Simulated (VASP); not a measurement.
# Fe2CoO4 with SCAN: from relaxation to properties, part 4 of 8

Aim: relax Fe2CoO4, then compute properties on the relaxed cell. Left out of this account: 1 further run (phonons: its modes failed a check). The start is a computed cell from the Materials Project.

VASP 6.6.1; SCAN, spin-polarised from a ferromagnetic start; plane waves and PAW (Fe, Co, O).

Still holding for the runs below: The magnetic state follows from one typed start and may not be the lowest.

So far, gap on the k-mesh (eV): step 2 (relaxing cell and atoms (SCAN)) 0.297.

## Step 4: Bands along the symmetry lines (SCAN)

The mesh alone shows little of the dispersion and can miss band extrema, so KPOINTS_OPT adds a path through the symmetry points after the self-consistent cycle.

Input file INCAR:

```
SYSTEM = Fe2CoO4
PREC = Accurate
ENCUT = 520
EDIFF = 1E-06
NELM = 100
ISMEAR = 0
SIGMA = 0.05
LREAL = .FALSE.
ALGO = Normal
METAGGA = SCAN
LASPH = .TRUE.
NBANDS = 103
ISPIN = 2
MAGMOM = 4.151 4.151 4.151 4.151 2.8 2.8 0.379 0.379 0.379 0.379 0.379 0.379 0.379 0.379
LMAXMIX = 4
LORBIT = 11
LWAVE = .FALSE.
LCHARG = .FALSE.
KPAR = 8
```

Input file POSCAR:

```
Fe2CoO4
1.0
    0.0000000000      4.2126257770      4.2126257770
    4.2126257770      0.0000000000      4.2126257770
    4.2126257770      4.2126257770      0.0000000000
Fe Co O
4 2 8
Direct
    0.6250000000      0.6250000000      0.1250000000
    0.6250000000      0.1250000000      0.6250000000
    0.1250000000      0.6250000000      0.6250000000
    0.6250000000      0.6250000000      0.6250000000
    0.2500000000      0.2500000000      0.2500000000
    0.0000000000      0.0000000000      0.0000000000
    0.8655587884      0.8655587884      0.4033236349
    0.8655587884      0.4033236349      0.8655587884
    0.4033236349      0.8655587884      0.8655587884
    0.8655587884      0.8655587884      0.8655587884
    0.3844412116      0.3844412116      0.8466763651
    0.3844412116      0.8466763651      0.3844412116
    0.8466763651      0.3844412116      0.3844412116
    0.3844412116      0.3844412116      0.3844412116
```

Input file KPOINTS:

```
Automatic mesh
0
Gamma
4 4 4
0 0 0
```

Input file KPOINTS_OPT:

```
Line mode
12
Line-mode
Reciprocal
  0.00000000   0.00000000   0.00000000 GAMMA
  0.50000000   0.00000000   0.50000000 X

  0.50000000   0.00000000   0.50000000 X
  0.50000000   0.25000000   0.75000000 W

  0.50000000   0.25000000   0.75000000 W
  0.37500000   0.37500000   0.75000000 K

  0.37500000   0.37500000   0.75000000 K
  0.00000000   0.00000000   0.00000000 GAMMA

  0.00000000   0.00000000   0.00000000 GAMMA
  0.50000000   0.50000000   0.50000000 L

  0.50000000   0.50000000   0.50000000 L
  0.62500000   0.25000000   0.62500000 U

  0.62500000   0.25000000   0.62500000 U
  0.50000000   0.25000000   0.75000000 W

  0.50000000   0.25000000   0.75000000 W
  0.50000000   0.50000000   0.50000000 L

  0.50000000   0.50000000   0.50000000 L
  0.37500000   0.37500000   0.75000000 K

  0.62500000   0.25000000   0.62500000 U
  0.50000000   0.00000000   0.50000000 X
```

The projector-augmented-wave data sets are Fe, Co and O (PBE family, release 64).

Command:

```console
$ mpirun -np 8 vasp_std
```

Log:

```text
[banner, memory and clock lines left out]
running    8 mpi-ranks, on    1 nodes
 distrk:  each k-point on    1 cores,    8 groups
 distr:  one band on    1 cores,    1 groups

 POSCAR found type information on POSCAR FeCoO
 POSCAR found :  3 types and      14 ions
 [... a notice as in an earlier step ...]

 [... a notice as in an earlier step ...]

 LDA part: xc-table for (None), standard interpolation
 POSCAR, INCAR and KPOINTS ok, starting setup
 FFT: planning ... GRIDC
 FFT: planning ... GRID_SOFT
 FFT: planning ... GRID
 WAVECAR not read
 entering main loop
       N       E                     dE             d eps       ncg     rms          rms(c)
DAV:   1     0.105332694143E+04    0.10533E+04   -0.39117E+04  3296   0.115E+03
DAV:   2    -0.242880958541E+02   -0.10776E+04   -0.92970E+03  3320   0.331E+02
DAV:   3    -0.216031164338E+03   -0.19174E+03   -0.16488E+03  3550   0.144E+02
DAV:   4    -0.226602269737E+03   -0.10571E+02   -0.10408E+02  3696   0.379E+01
DAV:   5    -0.226802866423E+03   -0.20060E+00   -0.20037E+00  4441   0.503E+00    0.536E+01
DAV:   6    -0.211635448262E+03    0.15167E+02   -0.17009E+02  4739   0.117E+02    0.984E+01
DAV:   7    -0.175580079763E+03    0.36055E+02   -0.57767E+01  4151   0.798E+01    0.521E+01
DAV:   8    -0.176717259434E+03   -0.11372E+01   -0.18057E+01  4520   0.490E+01    0.340E+01
DAV:   9    -0.176337992222E+03    0.37927E+00   -0.61237E+00  4515   0.397E+01    0.284E+01
DAV:  10    -0.175544645449E+03    0.79335E+00   -0.69611E+00  4553   0.287E+01    0.195E+01
DAV:  11    -0.177364269353E+03   -0.18196E+01   -0.20841E+00  4445   0.129E+01    0.784E+00
DAV:  12    -0.177407237214E+03   -0.42968E-01   -0.70560E-01  4564   0.103E+01    0.242E+00
DAV:  13    -0.177439312820E+03   -0.32076E-01   -0.27060E-01  3570   0.255E+00    0.869E-01
DAV:  14    -0.177438866617E+03    0.44620E-03   -0.11045E-02  3898   0.813E-01    0.543E-01
DAV:  15    -0.177440494594E+03   -0.16280E-02   -0.32319E-03  4396   0.645E-01    0.469E-01
DAV:  16    -0.177442478845E+03   -0.19843E-02   -0.14474E-03  4716   0.494E-01    0.156E-01
DAV:  17    -0.177442318514E+03    0.16033E-03   -0.35461E-04  4273   0.129E-01    0.109E-01
DAV:  18    -0.177442362030E+03   -0.43516E-04   -0.19056E-04  5067   0.192E-01    0.800E-02
DAV:  19    -0.177442329203E+03    0.32827E-04   -0.11215E-04  4114   0.509E-02    0.288E-02
DAV:  20    -0.177442288458E+03    0.40745E-04   -0.13287E-05  4058   0.174E-02    0.152E-02
DAV:  21    -0.177442271892E+03    0.16566E-04   -0.32592E-06  2649   0.181E-02    0.156E-02
DAV:  22    -0.177442259940E+03    0.11952E-04   -0.90800E-07  2320   0.805E-03    0.101E-02
DAV:  23    -0.177442275156E+03   -0.15216E-04   -0.68005E-07  1969   0.583E-03    0.263E-03
DAV:  24    -0.177442278168E+03   -0.30126E-05   -0.91905E-08  1914   0.239E-03    0.112E-03
DAV:  25    -0.177442277519E+03    0.64899E-06   -0.69738E-08  1858   0.125E-03
   1 F= -.17744228E+03 E0= -.17744228E+03  d E =-.124893E-06  mag=    26.0001
 Start KPOINTS_OPT (optional k-point list driver)
k-point batch [1-8\120]
       N       E                     dE             ncg
DAV:   1     0.769039126040E+04    0.14160E+04     3296
DAV:   2    -0.784561549576E+02   -0.77688E+04     3296
DAV:   3    -0.140658948240E+04   -0.13281E+04     3552
DAV:   4    -0.148412053970E+04   -0.77531E+02     3752
DAV:   5    -0.148535694444E+04   -0.12364E+01     4426
DAV:   6    -0.148538022615E+04   -0.23282E-01     4344
DAV:   7    -0.148538114806E+04   -0.92191E-03     4537
DAV:   8    -0.148538115960E+04   -0.11544E-04     4320
DAV:   9    -0.148538115982E+04   -0.21983E-06     2696
[...]
k-point batch [113-120\120]
       N       E                     dE             ncg
DAV:   1     0.765514749025E+04   -0.11536E+05     3296
DAV:   2    -0.889655092110E+02   -0.77441E+04     3304
DAV:   3    -0.139351584345E+04   -0.13046E+04     3543
DAV:   4    -0.147075381414E+04   -0.77238E+02     3696
DAV:   5    -0.147199386656E+04   -0.12401E+01     4432
DAV:   6    -0.147201304650E+04   -0.19180E-01     4219
DAV:   7    -0.147201355445E+04   -0.50795E-03     4504
DAV:   8    -0.147201356360E+04   -0.91554E-05     4131
DAV:   9    -0.147201356382E+04   -0.21650E-06     2640
```

The job ended after 15 min (8 MPI ranks of Intel Xeon Platinum 8488C (Sapphire Rapids), shared host; peak memory 5 GiB).

From OUTCAR (step 4):

```text
 Found      8 irreducible k-points:

   k-points           NKPTS =      8   k-points in BZ     NKDIM =      8   number of bands    NBANDS=    103

   NELECT =      98.0000    total number of electrons

 E-fermi :   4.4007

 k-point     3 :       0.5000    0.0000    0.0000
  band No.  band energies     occupation
    ...
     58       3.5020      1.00000
     59       3.6875      1.00000
     60       3.6876      1.00000
     61       4.0756      1.00000
     62       4.0757      1.00000
     63       9.6035      0.00000
     64       9.9406      0.00000
     65      12.5620      0.00000
     66      12.5621      0.00000
     67      12.7595      0.00000
    ...

 k-point     5 :       0.5000    0.2500    0.0000
  band No.  band energies     occupation
    ...
     58       3.6070      1.00000
     59       3.6526      1.00000
     60       3.6684      1.00000
     61       3.8388      1.00000
     62       4.0615      1.00000
     63       9.7604      0.00000
     64      10.8136      0.00000
     65      11.7587      0.00000
     66      12.5638      0.00000
     67      13.1350      0.00000
    ...

 spin component 2
 k-point     1 :       0.0000    0.0000    0.0000
  band No.  band energies     occupation
    ...
     32       2.2771      1.00000
     33       3.3344      1.00000
     34       3.3392      1.00000
     35       3.9235      1.00000
     36       3.9292      1.00000
     37       4.5492      0.00001
     38       4.5499      0.00001
     39       5.0094      0.00000
     40       5.1637      0.00000
     41       5.1639      0.00000
    ...

 k-point     2 :       0.2500    0.0000    0.0000
  band No.  band energies     occupation
    ...
     32       2.0819      1.00000
     33       3.6412      1.00000
     34       3.6457      1.00000
     35       3.8615      1.00000
     36       3.8669      1.00000
     37       4.7370      0.00000
     38       4.7374      0.00000
     39       4.9758      0.00000
     40       5.2262      0.00000
     41       5.2269      0.00000
    ...

  Total       -0.0006753     -0.0006753     -0.0006753     -0.0000000      0.0000000      0.0000000
  in kB       -0.0072368     -0.0072368     -0.0072368     -0.0000000      0.0000000      0.0000000
  external PRESSURE =      -0.0072368 kB  Pullay stress =       0.0000000 kB

 POSITION                                       TOTAL-FORCE (eV/Angst)
 -----------------------------------------------------------------------------------
      3.15947      3.15947      5.26578        -0.000000     -0.000000     -0.000000
      3.15947      5.26578      3.15947        -0.000000     -0.000000     -0.000000
      5.26578      3.15947      3.15947        -0.000000     -0.000000     -0.000000
      5.26578      5.26578      5.26578        -0.000000     -0.000000     -0.000000
      2.10631      2.10631      2.10631        -0.000000     -0.000000     -0.000000
      0.00000      0.00000      0.00000        -0.000000     -0.000000     -0.000000
      5.34533      5.34533      7.29255         0.000035      0.000035     -0.000035
      5.34533      7.29255      5.34533         0.000035     -0.000035      0.000035
      7.29255      5.34533      5.34533        -0.000035      0.000035      0.000035
      7.29255      7.29255      7.29255        -0.000035     -0.000035     -0.000035
      5.18624      5.18624      3.23901        -0.000035     -0.000035      0.000035
      5.18624      3.23901      5.18624        -0.000035      0.000035     -0.000035
      3.23901      5.18624      5.18624         0.000035     -0.000035     -0.000035
      3.23901      3.23901      3.23901         0.000035      0.000035      0.000035
 -----------------------------------------------------------------------------------
    total drift:                               -0.000000     -0.000000     -0.000000

  FREE ENERGIE OF THE ION-ELECTRON SYSTEM (eV)
  ---------------------------------------------------
  free  energy   TOTEN  =      -177.4422775193 eV

  energy  without entropy=     -177.4422773944  energy(sigma->0) =     -177.44227746

[... 15 parts as in an earlier step ...]

[... 4 further parts left out ...]
```

Numbers from this step:

```yaml
scf_cycles: 25
bands: 103
pressure: -7.24e-4 GPa
moment_of_the_cell_from_the_last_line_of_the_log: 26.00 μB
least_gap_on_mesh_and_path: 0.2972 eV
least_direct_gap_on_mesh_and_path: 0.2972 eV
```

Spin up. Electronic bands along the path, in eV, zero at the valence-band top; v1 is the highest filled band, c1 the lowest empty one:

```
          point     v4     v3     v2     v1    c1    c2    c3
              Γ  -0.31  -0.31   0.00   0.00  3.00  7.48  7.77
0.45 of the way  -0.39  -0.33  -0.33  -0.08  4.00  7.32  7.89
              X  -0.40  -0.40  -0.25  -0.25  6.26  6.26  8.31
0.45 of the way  -0.52  -0.52  -0.28  -0.28  6.33  6.33  7.80
              W  -0.72  -0.72  -0.34  -0.34  6.47  6.47  7.41
0.55 of the way  -0.70  -0.64  -0.38  -0.26  6.29  6.49  7.17
              K  -0.68  -0.59  -0.39  -0.22  6.24  6.45  7.10
0.55 of the way  -0.44  -0.42  -0.19  -0.18  4.07  7.09  7.48
              Γ  -0.31  -0.31   0.00   0.00  3.00  7.48  7.77
0.55 of the way  -0.41  -0.41  -0.14  -0.14  4.01  6.79  8.03
              L  -0.56  -0.56  -0.18  -0.18  5.35  5.69  8.31
0.55 of the way  -0.70  -0.49  -0.44  -0.20  5.70  6.09  7.57
              U  -0.68  -0.59  -0.39  -0.22  6.24  6.45  7.10
0.45 of the way  -0.70  -0.64  -0.38  -0.26  6.29  6.49  7.17
              W  -0.72  -0.72  -0.34  -0.34  6.47  6.47  7.41
0.45 of the way  -0.73  -0.51  -0.46  -0.22  5.80  6.20  7.52
              L  -0.56  -0.56  -0.18  -0.18  5.35  5.69  8.31
0.45 of the way  -0.70  -0.51  -0.37  -0.19  5.60  5.98  7.72
              K  -0.68  -0.59  -0.39  -0.22  6.24  6.45  7.10
      jump to U  -0.68  -0.59  -0.39  -0.22  6.24  6.45  7.10
0.45 of the way  -0.50  -0.47  -0.30  -0.23  6.30  6.32  7.62
              X  -0.40  -0.40  -0.25  -0.25  6.26  6.26  8.31
```

Of the projections kept (Fe, Co, O), the largest for each band there; the rest of the weight can lie on other orbitals:

```
point      v4      v3      v2      v1      c1       c2       c3
    Γ  O 0.51  O 0.51  O 0.52  O 0.52  O 0.42  Co 0.64  Co 0.48
    X  O 0.50  O 0.50  O 0.54  O 0.54  O 0.57   O 0.57   O 0.57
    W  O 0.43  O 0.43  O 0.54  O 0.54  O 0.57   O 0.57   O 0.54
    K  O 0.46  O 0.48  O 0.52  O 0.55  O 0.58   O 0.55   O 0.54
    Γ  O 0.51  O 0.51  O 0.52  O 0.52  O 0.42  Co 0.64  Co 0.48
    L  O 0.49  O 0.49  O 0.54  O 0.54  O 0.56   O 0.48  Co 0.45
```

Spin down. Electronic bands along the path, in eV, zero at the valence-band top; v1 is the highest filled band, c1 the lowest empty one:

```
          point     v4     v3     v2     v1    c1    c2    c3    c4
              Γ  -0.92  -0.91  -0.33  -0.32  0.30  0.30  0.76  0.91
0.45 of the way  -0.73  -0.54  -0.45  -0.34  0.52  0.53  0.85  0.89
              X  -0.48  -0.48  -0.36  -0.36  0.71  0.71  1.07  1.07
0.45 of the way  -0.45  -0.45  -0.36  -0.36  0.74  0.74  1.03  1.03
              W  -0.41  -0.41  -0.37  -0.37  0.78  0.78  0.98  0.98
0.55 of the way  -0.45  -0.40  -0.40  -0.32  0.70  0.84  0.93  1.04
              K  -0.46  -0.41  -0.40  -0.31  0.65  0.87  0.92  1.05
0.55 of the way  -0.60  -0.54  -0.43  -0.38  0.48  0.61  0.75  0.90
              Γ  -0.92  -0.91  -0.33  -0.32  0.30  0.30  0.76  0.91
0.55 of the way  -0.58  -0.57  -0.39  -0.39  0.51  0.51  0.71  0.99
              L  -0.51  -0.51  -0.27  -0.27  0.59  0.59  0.61  1.08
0.55 of the way  -0.49  -0.46  -0.34  -0.29  0.62  0.76  0.79  0.97
              U  -0.46  -0.41  -0.40  -0.30  0.65  0.87  0.92  1.05
0.45 of the way  -0.45  -0.40  -0.40  -0.32  0.69  0.84  0.93  1.04
              W  -0.41  -0.41  -0.37  -0.37  0.78  0.78  0.98  0.98
0.45 of the way  -0.48  -0.44  -0.35  -0.31  0.66  0.75  0.86  0.95
              L  -0.51  -0.51  -0.27  -0.27  0.59  0.59  0.61  1.08
0.45 of the way  -0.49  -0.47  -0.33  -0.29  0.61  0.72  0.74  0.99
              K  -0.46  -0.41  -0.40  -0.31  0.65  0.87  0.92  1.05
      jump to U  -0.46  -0.41  -0.40  -0.30  0.65  0.87  0.92  1.05
0.45 of the way  -0.47  -0.45  -0.38  -0.33  0.68  0.77  1.01  1.07
              X  -0.48  -0.48  -0.36  -0.36  0.71  0.71  1.07  1.07
```

Of the projections kept (Fe, Co, O), the largest for each band there; the rest of the weight can lie on other orbitals:

```
point       v4       v3       v2       v1       c1       c2       c3       c4
    Γ  Co 0.81  Co 0.81  Co 0.92  Co 0.92  Fe 0.86  Fe 0.86  Fe 0.87  Fe 0.95
    X  Co 0.83  Co 0.83  Co 0.84  Co 0.84  Fe 0.84  Fe 0.84  Fe 0.86  Fe 0.86
    W  Co 0.85  Co 0.85  Co 0.80  Co 0.80  Fe 0.77  Fe 0.77  Fe 0.88  Fe 0.88
    K  Co 0.85  Co 0.84  Co 0.82  Co 0.78  Fe 0.82  Fe 0.81  Fe 0.83  Fe 0.88
    Γ  Co 0.81  Co 0.81  Co 0.92  Co 0.92  Fe 0.86  Fe 0.86  Fe 0.87  Fe 0.95
    L  Co 0.87  Co 0.87  Co 0.73  Co 0.73  Fe 0.95  Fe 0.95  Fe 0.77  Fe 0.89
```

The path finds the gap of the mesh within 0.02 eV, so the mesh comes close to both band edges.

(Part 4 of 8 ends here.)

[Lines on the potential files, build, host, timing and source positions are cut from VASP's logs without a mark.]

[Logs are printed without paths, hosts, clocks, repeated set-up lines and the standing remarks that a program may print on its own settings, such as how far it seeks lower states.]

[Hosts, paths, dates, database ids (printed as entryN), source tags and the programs' standing remarks are cut or masked in the printed files.]

[A measured line is paired with the nearest computed mode of its activity, which favours agreement.]

[In band tables of VASP the shares of atoms and orbitals are scaled to a sum of 1 inside the atoms' spheres.]
